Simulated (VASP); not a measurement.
# LaHg (Pm-3m) in VASP: relaxation of cell and atoms with PBEsol

Aim: the relaxation of cell and atoms of LaHg with PBEsol.

Program: VASP 6.6.1. These are calculated values, not measurements. Logs are shortened: lines on timing, memory, paths and dates and some standing lists are left out, and cuts for length are marked.

**1. The cell of the first run**

It takes space group Pm-3m (No. 221, cubic). Conventional cell: a = 3.837 Å, b = 3.837 Å, c = 3.837 Å, α = 90.00°, β = 90.00°, γ = 90.00°. La (site symmetry m-3m) is surrounded by 8 Hg at 3.32 Å. Hg (site symmetry m-3m) has 8 La at 3.32 Å as nearest neighbours.

**2. Relaxation of cell and atoms, PBEsol (cell and atoms relaxed tightly for response)**

INCAR reads:

```
PREC = Accurate
ENCUT = 600
EDIFF = 1E-6
ISMEAR = -1
SIGMA = 0.15
LREAL = False
LASPH = True
NELM = 100
ALGO = Fast
ISIF = 3
LWAVE = False
LCHARG = False
GGA = PS
IBRION = 2
NSW = 80
EDIFFG = -0.001
```

KPOINTS reads:

```
Automatic mesh
0
Gamma
  12 12 12
```

POSCAR reads:

```
LaHg
1.0
    3.8365284999      0.0000000000      0.0000000000
    0.0000000000      3.8365284999      0.0000000000
    0.0000000000      0.0000000000      3.8365284999
La Hg
1 1
Direct
    0.5000000000      0.5000000000      0.5000000000
    0.0000000000      0.0000000000      0.0000000000
```

Potentials or basis: VASP PAW PBE potentials, release 64 (La, Hg).

The run is started by

```console
$ cat potpaw_PBE.64/La/POTCAR potpaw_PBE.64/Hg/POTCAR > POTCAR
$ mpirun -np 1 vasp_std > vasp.out
```

OUTCAR:

```text
PREC = Accurate
   ENCUT = 600
   EDIFF = 1E-6
   ISMEAR = -1
   LREAL = False
   LASPH = True
   NELM = 100
   ISIF = 3
   GGA = PS
   IBRION = 2
   NSW = 80
   EDIFFG = -0.001

 ion  position               nearest neighbor table
   1  0.500  0.500  0.500-   2 3.32   2 3.32   2 3.32   2 3.32   2 3.32   2 3.32   2 3.32   2 3.32

   2  0.000  0.000  0.000-   1 3.32   1 3.32   1 3.32   1 3.32   1 3.32   1 3.32   1 3.32   1 3.32

  LATTYP: Found a simple cubic cell.
 ALAT       =     3.8365284999

  Lattice vectors:

 A1 = (   3.8365284999,   0.0000000000,   0.0000000000)
 A2 = (   0.0000000000,   3.8365284999,   0.0000000000)
 A3 = (   0.0000000000,   0.0000000000,   3.8365284999)

Analysis of symmetry for initial positions (statically):
=====================================================================
 Subroutine PRICEL returns:
 Original cell was already a primitive cell.

 Routine SETGRP: Setting up the symmetry group for a
 simple cubic supercell.

 Subroutine GETGRP returns: Found 48 space group operations
 (whereof 48 operations were pure point group operations)
 out of a pool of 48 trial point group operations.

The static configuration has the point symmetry O_h .

Analysis of symmetry for dynamics (positions and initial velocities):
=====================================================================
 Subroutine PRICEL returns:
 Original cell was already a primitive cell.

 Routine SETGRP: Setting up the symmetry group for a
 simple cubic supercell.

 Subroutine GETGRP returns: Found 48 space group operations
 (whereof 48 operations were pure point group operations)
 out of a pool of 48 trial point group operations.

The dynamic configuration has the point symmetry O_h .

 Subroutine INISYM returns: Found 48 space group operations
 (whereof 48 operations are pure point group operations),
 and found     1 'primitive' translations

----------------------------------------------------------------------------------------

                                     Primitive cell

  volume of cell :      56.4697

  direct lattice vectors                    reciprocal lattice vectors
     3.836528500  0.000000000  0.000000000     0.260652306  0.000000000  0.000000000
     0.000000000  3.836528500  0.000000000     0.000000000  0.260652306  0.000000000
     0.000000000  0.000000000  3.836528500     0.000000000  0.000000000  0.260652306

  length of vectors
     3.836528500  3.836528500  3.836528500     0.260652306  0.260652306  0.260652306

  position of ions in fractional coordinates (direct lattice)
     0.500000000  0.500000000  0.500000000
     0.000000000  0.000000000  0.000000000

  ion indices of the primitive-cell ions
   primitive index   ion index
                 1           1
                 2           2

----------------------------------------------------------------------------------------

 KPOINTS: Automatic mesh

Automatic generation of k-mesh.
 Grid dimensions read from file:
 generate k-points for:   12   12   12

 Generating k-lattice:

  Cartesian coordinates                     Fractional coordinates (reciprocal lattice)
     0.021721025  0.000000000  0.000000000     0.083333333  0.000000000  0.000000000
     0.000000000  0.021721025  0.000000000     0.000000000  0.083333333  0.000000000
     0.000000000  0.000000000  0.021721025     0.000000000  0.000000000  0.083333333

  Length of vectors
     0.021721025  0.021721025  0.021721025

  Shift w.r.t. Gamma in fractional coordinates (k-lattice)
     0.000000000  0.000000000  0.000000000

 Subroutine IBZKPT returns following result:
 ===========================================

 Found     84 irreducible k-points:

 Following reciprocal coordinates:
            Coordinates               Weight
  0.000000  0.000000  0.000000      1.000000
  0.083333  0.000000  0.000000      6.000000
  0.166667  0.000000  0.000000      6.000000
  0.250000  0.000000  0.000000      6.000000
  0.333333  0.000000  0.000000      6.000000
  0.416667  0.000000  0.000000      6.000000
[... 16 lines left out ...]
  0.333333  0.333333  0.000000     12.000000
  0.416667  0.333333  0.000000     24.000000
 [... further k-points ...]
   k-points           NKPTS =     84   k-points in BZ     NKDIM =     84   number of bands    NBANDS=     15
   number of dos      NEDOS =    301   number of ions     NIONS =      2
   total plane-waves  NPLWV =  32768
   dimension x,y,z NGX =    32 NGY =   32 NGZ =   32
   dimension x,y,z NGXF=    64 NGYF=   64 NGZF=   64
   ions per type =               1   1
   NGX,Y,Z   is equivalent  to a cutoff of  13.87, 13.87, 13.87 a.u.
   NGXF,Y,Z  is equivalent  to a cutoff of  27.73, 27.73, 27.73 a.u.
 SYSTEM =  unknown system
   PREC   = accura    normal or accurate (medium, high low for compatibility)
   ISTART =      0    job   : 0-new  1-cont  2-samecut
   ICHARG =      2    charge: 1-file 2-atom 10-const
   ISPIN  =      1    spin polarized calculation?
   LNONCOLLINEAR =      F non collinear calculations
   LSORBIT =      F    spin-orbit coupling
   LASPH  =      T    aspherical Exc in radial PAW
   ENCUT  =  600.0 eV  44.10 Ry    6.64 a.u.   7.66  7.66  7.66*2*pi/ulx,y,z
   NELM   =    100;   NELMIN=  2; NELMDL= -5     # of ELM steps
   EDIFF  = 0.1E-05   stopping-criterion for ELM
   LREAL  =      F    real-space projection
   EDIFFG = -.1E-02   stopping-criterion for IOM
   NSW    =     80    number of steps for IOM
   IBRION =      2    ionic relax: 0-MD 1-quasi-New 2-CG
   NFREE  =      1    steps in history (QN), initial steepest desc. (CG)
   ISIF   =      3    stress and relaxation
   ISYM   =      2    0-nonsym 1-usesym 2-fastsym
   POTIM  = 0.5000    time-step for ionic-motion
   TEBEG  =    0.0;   TEEND  =   0.0 temperature during run
   PSTRESS=    0.0 pullay stress
   NELECT =      23.0000    total number of electrons
   NUPDOWN=      -1.0000    fix difference up-down
   EMIN   =  10.00;   EMAX   =-10.00  energy-range for DOS
   EFERMI =   0.00;   METHOD = LEGACY
   ISMEAR =    -1;   SIGMA  =   0.15  broadening in eV -4-tet -1-fermi 0-gaus
   EFERMI_NEDOS =   21; number of points for ismear=-14 and -15
   IALGO  =     68    algorithm
   IMIX   =      4    mixing-type and parameters
     AMIX     =   0.40;   BMIX     =  1.00
     AMIX_MAG =   1.60;   BMIX_MAG =  1.00
  volume/ion in A,a.u.               =      28.23       190.54
  Fermi-wavevector in a.u.,A,eV,Ry     =   1.213516  2.293214 20.036242  1.472622
  Thomas-Fermi vector in A             =   2.348966
   LORBIT       =      0    0 simple, 1 ext, 2 COOP (PROOUT), +10 PAW based schemes
   GGA     = PS    functional components
   LHFCALC =     F    Hartree Fock is set to
   AEXX    =    0.0000 exact exchange contribution
   IVDW    =     0    specifies the selected vdW correction
   LEPSILON=     F    determine dielectric tensor
   LRPA    =     F    only Hartree local field effects (RPA)
 conjugate gradient relaxation of ions
 non-spin polarized calculation
 RMM-DIIS sequential band-by-band and
  energy-cutoff  :      600.00
  volume of cell :       56.47
 maximum number of plane-waves:      1924
 NGX is ok and might be reduce to    32
   NGX = 15   NGY = 15   NGZ = 15

--------------------------------------- Ionic step        1  -------------------------------------------

 number of electron      23.0000001 magnetization

 Free energy of the ion-electron system (eV)
  ---------------------------------------------------
  ext. energy  EPLUGINS =         0.00000000
  ---------------------------------------------------
  free energy    TOTEN  =        -7.10159116 eV

  energy without entropy =       -6.93882611  energy(sigma->0) =       -7.02020864

------------------------ aborting loop because EDIFF is reached ----------------------------------------

  FORCE on cell =-STRESS in cart. coord.  units (eV):
  Direction    XX          YY          ZZ          XY          YZ          ZX
  --------------------------------------------------------------------------------------
  -------------------------------------------------------------------------------------
  Total        0.1130697      0.1130697      0.1130697      0.0000000      0.0000000     -0.0000000
  in kB        3.2080526      3.2080526      3.2080526      0.0000000      0.0000000     -0.0000000
  external PRESSURE =       3.2080526 kB  Pullay stress =       0.0000000 kB
[... 89 lines left out ...]
  FREE ENERGIE OF THE ION-ELECTRON SYSTEM (eV)
  ---------------------------------------------------
  free  energy   TOTEN  =        -7.1018795785 eV

  energy  without entropy=       -6.9384567782  energy(sigma->0) =       -7.02016818

[... ionic steps 4 to 10 ...]

--------------------------------------- Ionic step       11  -------------------------------------------

 number of electron      23.0000001 magnetization

------------------------ aborting loop because EDIFF is reached ----------------------------------------

  FORCE on cell =-STRESS in cart. coord.  units (eV):
  Direction    XX          YY          ZZ          XY          YZ          ZX
  --------------------------------------------------------------------------------------
  -------------------------------------------------------------------------------------
  Total        0.0065115      0.0065115      0.0065115      0.0000000      0.0000000     -0.0000000
  in kB        0.1837807      0.1837807      0.1837807      0.0000000      0.0000000     -0.0000000
  external PRESSURE =       0.1837807 kB  Pullay stress =       0.0000000 kB
[... 57 lines left out ...]
  energy  without entropy=       -6.9384444428  energy(sigma->0) =       -7.02016237

--------------------------------------- Ionic step       13  -------------------------------------------

 number of electron      23.0000001 magnetization

 Free energy of the ion-electron system (eV)
  ---------------------------------------------------
  ext. energy  EPLUGINS =         0.00000000
  ---------------------------------------------------
  free energy    TOTEN  =        -7.10188020 eV

  energy without entropy =       -6.93844351  energy(sigma->0) =       -7.02016186

 E-fermi :   6.5939     XC(G=0): -10.5299

 val. band max:        6.5902292278   @ k =   0.5000   0.5000   0.0833
 cond. band min:       6.5942427144   @ k =   0.0833   0.0000   0.0000
 fundamental gap:      0.0040134866
 Fermi energy:         6.5939291716

 k-point     1 :       0.0000    0.0000    0.0000
  band No.  band energies     occupation
      1     -26.4139      2.00000
      2      -9.8349      2.00000
      3      -9.8349      2.00000
      4      -9.8349      2.00000
      5      -0.9934      2.00000
      6      -0.9934      2.00000
      7      -0.5538      2.00000
      8      -0.5538      2.00000
      9      -0.5538      2.00000
     10      -0.4679      2.00000
     11       6.5594      1.11472
     12       6.5594      1.11472
     13       8.1897      0.00005
     14       8.1897      0.00005
     15       8.1897      0.00005
[... 397 lines left out ...]
 k-point    24 :       0.4167    0.3333    0.0000
  band No.  band energies     occupation
      1     -26.3275      2.00000
      2     -10.3984      2.00000
      3     -10.2603      2.00000
      4      -9.7325      2.00000
      5      -0.8613      2.00000
      6      -0.8233      2.00000
      7      -0.7220      2.00000
      8      -0.6711      2.00000
      9      -0.3310      2.00000
     10       1.7730      2.00000
     11       5.6794      1.99551
     12       7.0011      0.12423
     13       7.6221      0.00211
     14       8.1030      0.00009
     15       8.2083      0.00004

 [... further k-points ...]

------------------------ aborting loop because EDIFF is reached ----------------------------------------

  FORCE on cell =-STRESS in cart. coord.  units (eV):
  Direction    XX          YY          ZZ          XY          YZ          ZX
  --------------------------------------------------------------------------------------
  -------------------------------------------------------------------------------------
  Total       -0.0002086     -0.0002086     -0.0002086     -0.0000000      0.0000000     -0.0000000
  in kB       -0.0058885     -0.0058885     -0.0058885     -0.0000000      0.0000000     -0.0000000
  external PRESSURE =      -0.0058885 kB  Pullay stress =       0.0000000 kB
[... 17 lines left out ...]
  FREE ENERGIE OF THE ION-ELECTRON SYSTEM (eV)
  ---------------------------------------------------
  free  energy   TOTEN  =        -7.1018802017 eV

  energy  without entropy=       -6.9384435148  energy(sigma->0) =       -7.02016186

 reached required accuracy - stopping structural energy minimisation
```

It took 5.4 min on 1 thread of AMD EPYC 9R45 (Zen 5), shared host; peak memory 0.26 GiB.

Results:

- Free energy: -7.1019 eV
- Relaxed volume: 28.38 Å³/atom
- Relaxed cell: a = 3.843 Å, b = 3.843 Å, c = 3.843 Å, α = 90.00°, β = 90.00°, γ = 90.00°
- Space group after relaxing (to 0.05 Å): Pm-3m (No. 221)
- Energy gained by relaxing: 0.1 meV/atom
- Ionic steps: 13
- Pressure after relaxing: 0.0 GPa
- Band gap on the k mesh: none (metal or under the smearing width)

Step by step:
```
step  energy change (eV)  largest force (eV/Å)  pressure (GPa)  volume (Å³)
   1              0.0000                0.0000            0.32        56.47
   2             -0.0002                0.0000           -0.17        56.93
   3             -0.0003                0.0000            0.03        56.76
   4             -0.0003                0.0000           -0.02        56.79
   5             -0.0003                0.0000           -0.05        56.78
   6             -0.0003                0.0000           -0.05        56.77
   7             -0.0003                0.0000            0.10        56.71
   8             -0.0003                0.0000            0.03        56.75
   9             -0.0003                0.0000            0.03        56.76
  10             -0.0003                0.0000            0.03        56.76
  11             -0.0003                0.0000            0.02        56.77
  12             -0.0003                0.0000            0.01        56.77
  13             -0.0003                0.0000            0.00        56.77
```

Final structure:
```
La Hg
1.0
     3.84329    0.00000    0.00000
     0.00000    3.84329    0.00000
     0.00000    0.00000    3.84329
La Hg
1 1
Cartesian
  1.9216 1.9216 1.9216
  0.0000 0.0000 0.0000
```

Caveat: the PAW data sets were made with another functional, which shifts forces and pressure a little. Spin-orbit coupling is left out, which matters for the levels of Hg, La.
